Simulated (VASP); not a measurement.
# Ca8F17 (a cell with a defect) in VASP: electric field gradients with HSE06

Aim: the electric field gradients of Ca8F17 (a cell with a defect) with HSE06.

Program: VASP 6.6.1. These are calculated values, not measurements. Logs are shortened: lines on timing, memory, paths and dates and some standing lists are left out, and cuts for length are marked.

## Step 1: The cell of the first run

The cell holds a defect, 25 atoms: a = 7.793 Å, b = 7.793 Å, c = 7.793 Å, α = 60.00°, β = 60.00°, γ = 60.00°.

## Step 2: Electric field gradients, HSE06, collinear spin

The input, POSCAR:

```
Ca8F17
1.0
    0.0000000000      5.5104352200      5.5104352200
    5.5104352200      0.0000000000      5.5104352200
    5.5104352200      5.5104352200      0.0000000000
Ca F
8 17
Direct
    0.0023966530     -0.0091930070      0.0023966530
    0.0023977410     -0.0091848380      0.5044100070
    0.0052092970      0.4843690660      0.0052092970
   -0.0034909370      0.5009159990      0.5012912680
    0.5044100070     -0.0091848380      0.0023977410
    0.5035458820     -0.0106121050      0.5035458820
    0.5012912680      0.5009159990     -0.0034909370
    0.5012758630      0.5009279360      0.5012758630
    0.1289294830      0.1131953310      0.1289294830
    0.3743334640      0.3769513000      0.3743334640
    0.1333005260      0.1255479110      0.6205878090
    0.3854537170      0.3626040830      0.8759833140
    0.1169233140      0.6144181860      0.1169233140
    0.3812688480      0.8724254440      0.3812688480
    0.1169522540      0.6143993120      0.6517404460
    0.3812955380      0.8723697490      0.8650395350
    0.6205878090      0.1255479110      0.1333005260
    0.8759833140      0.3626040830      0.3854537170
    0.6205451650      0.1255800800      0.6205451650
    0.8759627520      0.3626391100      0.8759627520
    0.6517404460      0.6143993120      0.1169522540
    0.8650395350      0.8723697490      0.3812955380
    0.6272431470      0.6182205140      0.6272431470
    0.8707126350      0.8878341820      0.8707126350
    0.2654678820      0.7036127290      0.2654678820
```

The input, INCAR.step1:

```
SYSTEM = Ca8F17
PREC = Accurate ; ENCUT = 520
ISMEAR = -1 ; SIGMA = 0.01
LREAL = Auto ; LASPH = .TRUE.
NELM = 150 ; ALGO = Normal
ISIF = 2 ; LWAVE = .TRUE.
LCHARG = .FALSE. ; ISPIN = 2
MAGMOM = 0 0 0 0 0 0 0 0 0.03 0.3 0 0 0 0.01 0 0.01 0 0 0 0 0 0.01 0 0 0.73 ; LORBIT = 11
NUPDOWN = 1.0 ; GGA = PE
EDIFF = 1E-5 ; NBANDS = 122
LUSENCCL = .FALSE.
```

The input, INCAR.step2:

```
SYSTEM = Ca8F17
PREC = Accurate ; ENCUT = 520
EDIFF = 1E-8 ; ISMEAR = -1
SIGMA = 0.01 ; LREAL = Auto
LASPH = .TRUE. ; NELM = 150
ALGO = Normal ; ISIF = 2
LWAVE = .FALSE. ; LCHARG = .FALSE.
ISPIN = 2 ; MAGMOM = 0 0 0 0 0 0 0 0 0.03 0.3 0 0 0 0.01 0 0.01 0 0 0 0 0 0.01 0 0 0.73
LORBIT = 11 ; NUPDOWN = 1.0
GGA = PE ; LHFCALC = .TRUE.
HFSCREEN = 0.2079 ; PRECFOCK = Fast
LEFG = .TRUE. ; ISTART = 1
NBANDS = 122 ; LUSENCCL = .FALSE.
```

The input, KPOINTS:

```
regular mesh
0
G
  1 1 1
  0 0 0
```

Potentials or basis: VASP PAW PBE potentials, release 64 (Ca_sv, F).

Command:

```sh
> cat potpaw_PBE.64/Ca_sv/POTCAR potpaw_PBE.64/F/POTCAR > POTCAR
> cp INCAR.step1 INCAR
> mpirun -np 1 vasp_std > vasp.out
> cp INCAR.step2 INCAR
> mpirun -np 1 vasp_std > vasp.out
```

OUTCAR:

```text
SYSTEM = Ca8F17
   PREC = Accurate
   ENCUT = 520
   EDIFF = 1E-8
   ISMEAR = -1
   LREAL = Auto
   LASPH = .TRUE.
   NELM = 150
   ISIF = 2
   ISPIN = 2
   LORBIT = 11
   NUPDOWN = 1.0
   GGA = PE
   LHFCALC = .TRUE.
   HFSCREEN = 0.2079
   PRECFOCK = Fast
   ISTART = 1

 ion  position               nearest neighbor table
   1  0.002  0.991  0.002-  24 2.33  20 2.37   9 2.39  13 2.40  22 2.41  16 2.41  17 2.43  11 2.43

   2  0.002  0.991  0.504-  24 2.33  18 2.37   9 2.39  15 2.40  14 2.41  22 2.41  11 2.43  19 2.43

   3  0.005  0.484  0.005-  15 2.25  21 2.25  13 2.25   9 2.36  20 2.42  12 2.42  18 2.42
   4  0.997  0.501  0.501-  23 2.35  22 2.36  20 2.39  18 2.39  11 2.39  10 2.40  13 2.45  15 2.45

   5  0.504  0.991  0.002-  24 2.33  12 2.37   9 2.39  21 2.40  14 2.41  16 2.41  17 2.43  19 2.43

   6  0.504  0.989  0.504-  16 2.30  22 2.30  14 2.30  19 2.36  17 2.36  11 2.36  23 2.36  10 2.47
[... 5 lines left out ...]
   9  0.129  0.113  0.129-   3 2.36   1 2.39   2 2.39   5 2.39
  10  0.374  0.377  0.374-   4 2.40   7 2.40   8 2.40   6 2.47
  11  0.133  0.126  0.621-   6 2.36   4 2.39   1 2.43   2 2.43
  12  0.385  0.363  0.876-   5 2.37   7 2.39   8 2.39   3 2.42
  13  0.117  0.614  0.117-   3 2.25   1 2.40   4 2.45   7 2.45
  14  0.381  0.872  0.381-   6 2.30   8 2.36   2 2.41   5 2.41
  15  0.117  0.614  0.652-   3 2.25   2 2.40   8 2.45   4 2.45
  16  0.381  0.872  0.865-   6 2.30   7 2.36   1 2.41   5 2.41
  17  0.621  0.126  0.133-   6 2.36   7 2.39   1 2.43   5 2.43
  18  0.876  0.363  0.385-   2 2.37   4 2.39   8 2.39   3 2.42
  19  0.621  0.126  0.621-   6 2.36   8 2.39   2 2.43   5 2.43
  20  0.876  0.363  0.876-   1 2.37   4 2.39   7 2.39   3 2.42
  21  0.652  0.614  0.117-   3 2.25   5 2.40   8 2.45   7 2.45
  22  0.865  0.872  0.381-   6 2.30   4 2.36   1 2.41   2 2.41
  23  0.627  0.618  0.627-   8 2.35   7 2.35   4 2.35   6 2.36
  24  0.871  0.888  0.871-   2 2.33   5 2.33   1 2.33
  25  0.265  0.704  0.265-

  LATTYP: Found a face centered cubic cell.
 ALAT       =    11.0208704400

  Lattice vectors:

 A1 = (   0.0000000000,   5.5104352200,   5.5104352200)
 A2 = (   5.5104352200,   0.0000000000,   5.5104352200)
 A3 = (   5.5104352200,   5.5104352200,   0.0000000000)

Analysis of symmetry for initial positions (statically):
=====================================================================
 Subroutine PRICEL returns:
 Original cell was already a primitive cell.

 Routine SETGRP: Setting up the symmetry group for a
[... 471 lines left out ...]

 POSITION                                       TOTAL-FORCE (eV/Angst)
 -----------------------------------------------------------------------------------
      5.47298      0.02641      5.47298         0.007127     -0.165395      0.007127
      8.23934      2.79273      5.47304         0.164943     -0.007708      0.007247
      2.69779      0.05741      2.69779        -0.041617      0.042344     -0.041617
      5.52260      8.25353      8.25146         0.009321     -0.009888     -0.230612
      5.47304      2.79273      8.23934         0.007247     -0.007708      0.164943
      8.22671      5.54951      8.22671         0.027004     -0.028286      0.027004
[... 17 lines left out ...]
      9.69036      9.59601      9.69036        -0.015811      0.015665     -0.015811
      5.34006      2.92569      5.34006        -0.279911      0.279744     -0.279911
 -----------------------------------------------------------------------------------
    total drift:                                0.005317     -0.003956      0.003559

  FREE ENERGIE OF THE ION-ELECTRON SYSTEM (eV)
  ---------------------------------------------------
  free  energy   TOTEN  =      -167.3010012629 eV

  energy  without entropy=     -167.3010012629  energy(sigma->0) =     -167.30100126

 Electric field gradients (V/A^2)
---------------------------------------------------------------------
 ion       V_xx      V_yy      V_zz      V_xy      V_xz      V_yz
---------------------------------------------------------------------
   1      -0.080     0.160    -0.080    -1.731    -5.941    -1.731
   2       0.159    -0.078    -0.081    -1.730     1.733     5.957
   3      -0.002     0.006    -0.003    -9.255     9.254    -9.254
   4       1.368     1.365    -2.734     3.017    -2.847     2.851
   5      -0.081    -0.077     0.158     5.957     1.733    -1.730
   6      -0.002     0.006    -0.004   -11.404    11.388   -11.403
[... 17 lines left out ...]
  24      -0.003     0.006    -0.003     2.833    -2.788     2.833
  25       0.149    -0.088    -0.061  -197.877   197.927  -197.770
---------------------------------------------------------------------

 Electric field gradients after diagonalization (V/A^2)
 (convention: |V_zz| > |V_xx| > |V_yy|)
----------------------------------------------------------------------
 ion       V_xx      V_yy      V_zz     asymmetry (V_yy - V_xx)/ V_zz
----------------------------------------------------------------------
   1       5.861     1.013    -6.873       0.705
   2       5.877     1.010    -6.887       0.707
   3      -9.257    -9.252    18.509       0.000
   4       4.384     1.874    -6.257       0.401
   5       5.877     1.010    -6.887       0.707
   6     -11.405   -11.391    22.796       0.001
[... 17 lines left out ...]
  24       2.851     2.785    -5.636       0.012
  25    -197.884  -197.833   395.716       0.000
----------------------------------------------------------------------

           NMR quadrupolar parameters

 Cq : quadrupolar parameter    Cq=e*Q*V_zz/h
 eta: asymmetry parameters     (V_yy - V_xx)/ V_zz
 Q  : nuclear electric quadrupole moment in mb (millibarn)
----------------------------------------------------------------------
 ion       Cq(MHz)       eta       Q (mb)
----------------------------------------------------------------------
   1      -0.017       0.705       1.000
   2      -0.017       0.707       1.000
   3       0.045       0.000       1.000
   4      -0.015       0.401       1.000
   5      -0.017       0.707       1.000
   6       0.055       0.001       1.000
[... 17 lines left out ...]
  24      -0.014       0.012       1.000
  25       0.957       0.000       1.000
----------------------------------------------------------------------

 total charge

# of ion       s       p       d       tot
------------------------------------------
    1        2.013   5.869   0.164   8.046
    2        2.013   5.869   0.164   8.046
    3        2.018   5.878   0.192   8.088
    4        2.013   5.870   0.166   8.049
    5        2.013   5.869   0.164   8.046
    6        2.018   5.878   0.189   8.085
[... 17 lines left out ...]
   24        1.741   4.425   0.000   6.166
   25        1.769   4.165   0.000   5.934
--------------------------------------------------
tot         45.747 121.847   1.372 168.967

 magnetization (x)

# of ion       s       p       d       tot
------------------------------------------
    1       -0.000  -0.000  -0.000  -0.000
    2       -0.000  -0.000  -0.000  -0.000
    3       -0.000   0.000   0.000   0.000
    4       -0.000  -0.000  -0.001  -0.002
    5       -0.000  -0.000  -0.000  -0.000
    6       -0.000   0.001   0.002   0.002
[... 17 lines left out ...]
   24        0.000  -0.000   0.000  -0.000
   25        0.005   0.620   0.000   0.624
--------------------------------------------------
tot          0.008   0.939  -0.003   0.944
```

OUTCAR.step1:

```text
SYSTEM = Ca8F17
   PREC = Accurate
   ENCUT = 520
   ISMEAR = -1
   LREAL = Auto
   LASPH = .TRUE.
   NELM = 150
   ISIF = 2
   ISPIN = 2
   LORBIT = 11
[... 582 lines left out ...]
--------------------------------------------------
tot         45.636 121.253   1.636 168.526

 magnetization (x)

# of ion       s       p       d       tot
------------------------------------------
    1       -0.000  -0.000  -0.000  -0.001
    2       -0.000  -0.000  -0.000  -0.001
    3       -0.000   0.001   0.000   0.001
    4       -0.000  -0.000  -0.001  -0.001
    5       -0.000  -0.000  -0.000  -0.001
    6       -0.000   0.002   0.002   0.004
[... 17 lines left out ...]
   24        0.000   0.002   0.000   0.002
   25        0.003   0.496   0.000   0.500
--------------------------------------------------
tot          0.006   0.915  -0.002   0.919
```

Wall time 8.1 min (1 × NVIDIA H100 80GB with 1 thread of AMD EPYC 7R13 (Zen 3), shared host); peak memory 1.6 GiB.

What came out:

```
Free energy                                           : -167.3010 eV
Pressure                                              : -0.1 GPa
Largest force                                         : 0.618 eV/Å
Net moment                                            : 1.00 μB per cell
Site moments                                          : Ca -0.00, +0.00 (each value once); F +0.03, +0.26, +0.00, +0.01, -0.00, +0.62 (each value once) μB
Largest electric field gradient by atom               : Ca -6.9, +18.5, -6.3, +22.8, -6.2 (each value once); F +13.0, +144.6, +7.3, +6.3, -13.8, -7.8, -13.9, -3.9, -5.6, +395.7 (each value once) V/Å²
Valence electrons inside the program's atomic spheres : Ca 8.05, 8.09 (each value once); F 6.16, 6.09, 6.17, 5.93 (each value once)
```

Forces in eV/Å, atoms in the order of the input:
```
Ca   0.007 -0.165  0.007
Ca   0.165 -0.008  0.007
Ca  -0.042  0.042 -0.042
Ca   0.009 -0.010 -0.231
Ca   0.007 -0.008  0.165
Ca   0.027 -0.028  0.027
Ca  -0.231 -0.010  0.009
Ca   0.010  0.231  0.010
F   -0.036  0.036 -0.036
F    0.357 -0.356  0.357
F    0.008 -0.007 -0.003
F    0.015 -0.015  0.021
F    0.071  0.098  0.071
F   -0.067 -0.050 -0.067
F   -0.098 -0.071  0.071
F    0.050  0.067 -0.067
F   -0.003 -0.007  0.008
F    0.021 -0.015  0.015
F    0.008  0.004  0.008
F    0.015 -0.021  0.015
F    0.071 -0.071 -0.098
F   -0.067  0.067  0.050
F   -0.002  0.002 -0.002
F   -0.016  0.016 -0.016
F   -0.280  0.280 -0.280
```

Electric field gradients, principal values (V/Å²):
```
atom     least    middle  greatest (by size)
1 Ca     1.013     5.861              -6.873
2 Ca     1.010     5.877              -6.887
3 Ca    -9.252    -9.257              18.509
4 Ca     1.874     4.384              -6.257
5 Ca     1.010     5.877              -6.887
6 Ca   -11.391   -11.405              22.796
7 Ca     1.874     4.383              -6.257
8 Ca     1.862     4.377              -6.240
 9 F    -6.498    -6.552              13.049
10 F   -72.310   -72.338             144.648
11 F    -2.894    -4.384               7.278
12 F    -0.887    -5.387               6.274
13 F     6.475     7.351             -13.826
14 F     2.527     5.249              -7.777
15 F     6.493     7.385             -13.878
16 F     2.550     5.290              -7.840
17 F    -2.893    -4.384               7.277
18 F    -0.887    -5.387               6.274
19 F    -2.936    -4.335               7.271
20 F    -0.926    -5.342               6.268
21 F     6.492     7.383             -13.874
22 F     2.547     5.286              -7.833
23 F     1.914     1.978              -3.892
24 F     2.785     2.851              -5.636
25 F  -197.833  -197.884             395.716
```

Caveat: the k points lie up to 0.99 Å⁻¹ apart; without QUAD_EFG the Cq values of the log hold for a quadrupole moment of 1 mb, not for the nuclei; the PAW data sets were made with another functional, which shifts forces and pressure a little; the total moment is fixed, so each spin has its own Fermi level.
